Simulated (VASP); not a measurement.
# Sr: intraband terms of a metal's spectrum

Sr, Fm-3m (no. 225), 1 atom in the cell. PBE, independent-particle dielectric function; PAW potentials Sr_sv (PBE set).

## Input

INCAR.step1:
```
SYSTEM = Sr
PREC = Accurate
ENCUT = 270
ISMEAR = 1
SIGMA = 0.1
EDIFF = 1E-7
LASPH = .TRUE.
KPAR = 4
LWAVE = .FALSE.
LCHARG = .TRUE.
LMAXMIX = 4
```

INCAR.step2:
```
SYSTEM = Sr
PREC = Accurate
ENCUT = 270
ISMEAR = 0
SIGMA = 0.3
EDIFF = 1E-6
LASPH = .TRUE.
KPAR = 4
LWAVE = .TRUE.
LCHARG = .FALSE.
LMAXMIX = 4
ICHARG = 11
NBANDS = 19
NEDOS = 3000
OMEGAMAX = 30
CSHIFT = 0.1
```

INCAR.step3, as INCAR.step2 but for:
```
- LWAVE = .TRUE.
+ LWAVE = .FALSE.
+ LOPTICS = .TRUE.
+ ALGO = None
+ NELM = 1
+ ISTART = 1
```

INCAR.step4, as INCAR.step3 but for:
```
+ WPLASMAI = 0.03
```

INCAR.step5 to INCAR.step6 change the same tag again: WPLASMAI = 0.1, 0.3.

INCAR.step7, as INCAR.step6 but for:
```
- WPLASMAI = 0.3
+ RTIME = 20
```

INCAR.step8, as INCAR.step7 but for:
```
- RTIME = 20
+ RTIME = 40
```

INCAR.step9, as INCAR.step8 but for:
```
- RTIME = 40
+ LNABLA = .TRUE.
```

INCAR.step10, as INCAR.step9 but for:
```
- ISMEAR = 0
- LNABLA = .TRUE.
+ ISMEAR = -5
```

KPOINTS.step1:
```
k-points
0
Gamma
  8 8 8
```

KPOINTS.step2:
```
k-points
0
Gamma
  19 19 19
```

POSCAR:
```
Sr
1.0
    0.0000000000      3.0423500000      3.0423500000
    3.0423500000      0.0000000000      3.0423500000
    3.0423500000      3.0423500000      0.0000000000
Sr
1
Direct
    0.0000000000      0.0000000000      0.0000000000
```

Commands (each step's output is kept before the next begins):
```
cat potpaw_PBE.64/Sr_sv/POTCAR > POTCAR
cp INCAR.step1 INCAR
cp KPOINTS.step1 KPOINTS
mpirun -np 4 vasp_std > vasp.out
cp INCAR.step2 INCAR
cp KPOINTS.step2 KPOINTS
mpirun -np 4 vasp_std > vasp.out
cp INCAR.step3 INCAR
mpirun -np 4 vasp_std > vasp.out
cp INCAR.step4 INCAR
mpirun -np 4 vasp_std > vasp.out
cp INCAR.step5 INCAR
mpirun -np 4 vasp_std > vasp.out
cp INCAR.step6 INCAR
mpirun -np 4 vasp_std > vasp.out
cp INCAR.step7 INCAR
mpirun -np 4 vasp_std > vasp.out
cp INCAR.step8 INCAR
mpirun -np 4 vasp_std > vasp.out
cp INCAR.step9 INCAR
mpirun -np 4 vasp_std > vasp.out
cp INCAR.step10 INCAR
mpirun -np 4 vasp_std > vasp.out
```

## Result

- Bands: 19

One ground state, settings moved in the last step alone:

| Settings | Plasma frequency (eV) | Im ε at 0.5 eV | Im ε at 1 eV | Im ε at 2 eV | Im ε at 4 eV | Time (s) |
|---|---|---|---|---|---|---|
| interband part alone | 3.26 | 30.2 | 21.4 | 5.9 | 1.5 | 12 |
| Drude term, WPLASMAI 0.03 | 3.26 | 32.7 | 21.7 | 5.9 | 1.5 | 12 |
| Drude term, WPLASMAI 0.1 | 3.26 | 38.4 | 22.4 | 6.0 | 1.5 | 11 |
| Drude term, WPLASMAI 0.3 | 3.26 | 48.9 | 24.3 | 6.3 | 1.5 | 11 |
| relaxation time RTIME 20 fs | 3.26 | 33.0 | 21.7 | 5.9 | 1.5 | 12 |
| relaxation time RTIME 40 fs | 3.26 | 31.6 | 21.6 | 5.9 | 1.5 | 10 |
| transversal form (LNABLA) | 3.23 | 29.7 | 21.0 | 5.8 | 1.5 | 10 |
| tetrahedron method | – | – | – | – | – | no result |

VASP 6.6.1 took 107 s on 4 cores (Intel Xeon Platinum 8375C @ 2.90GHz (Ice Lake)), a shared host.
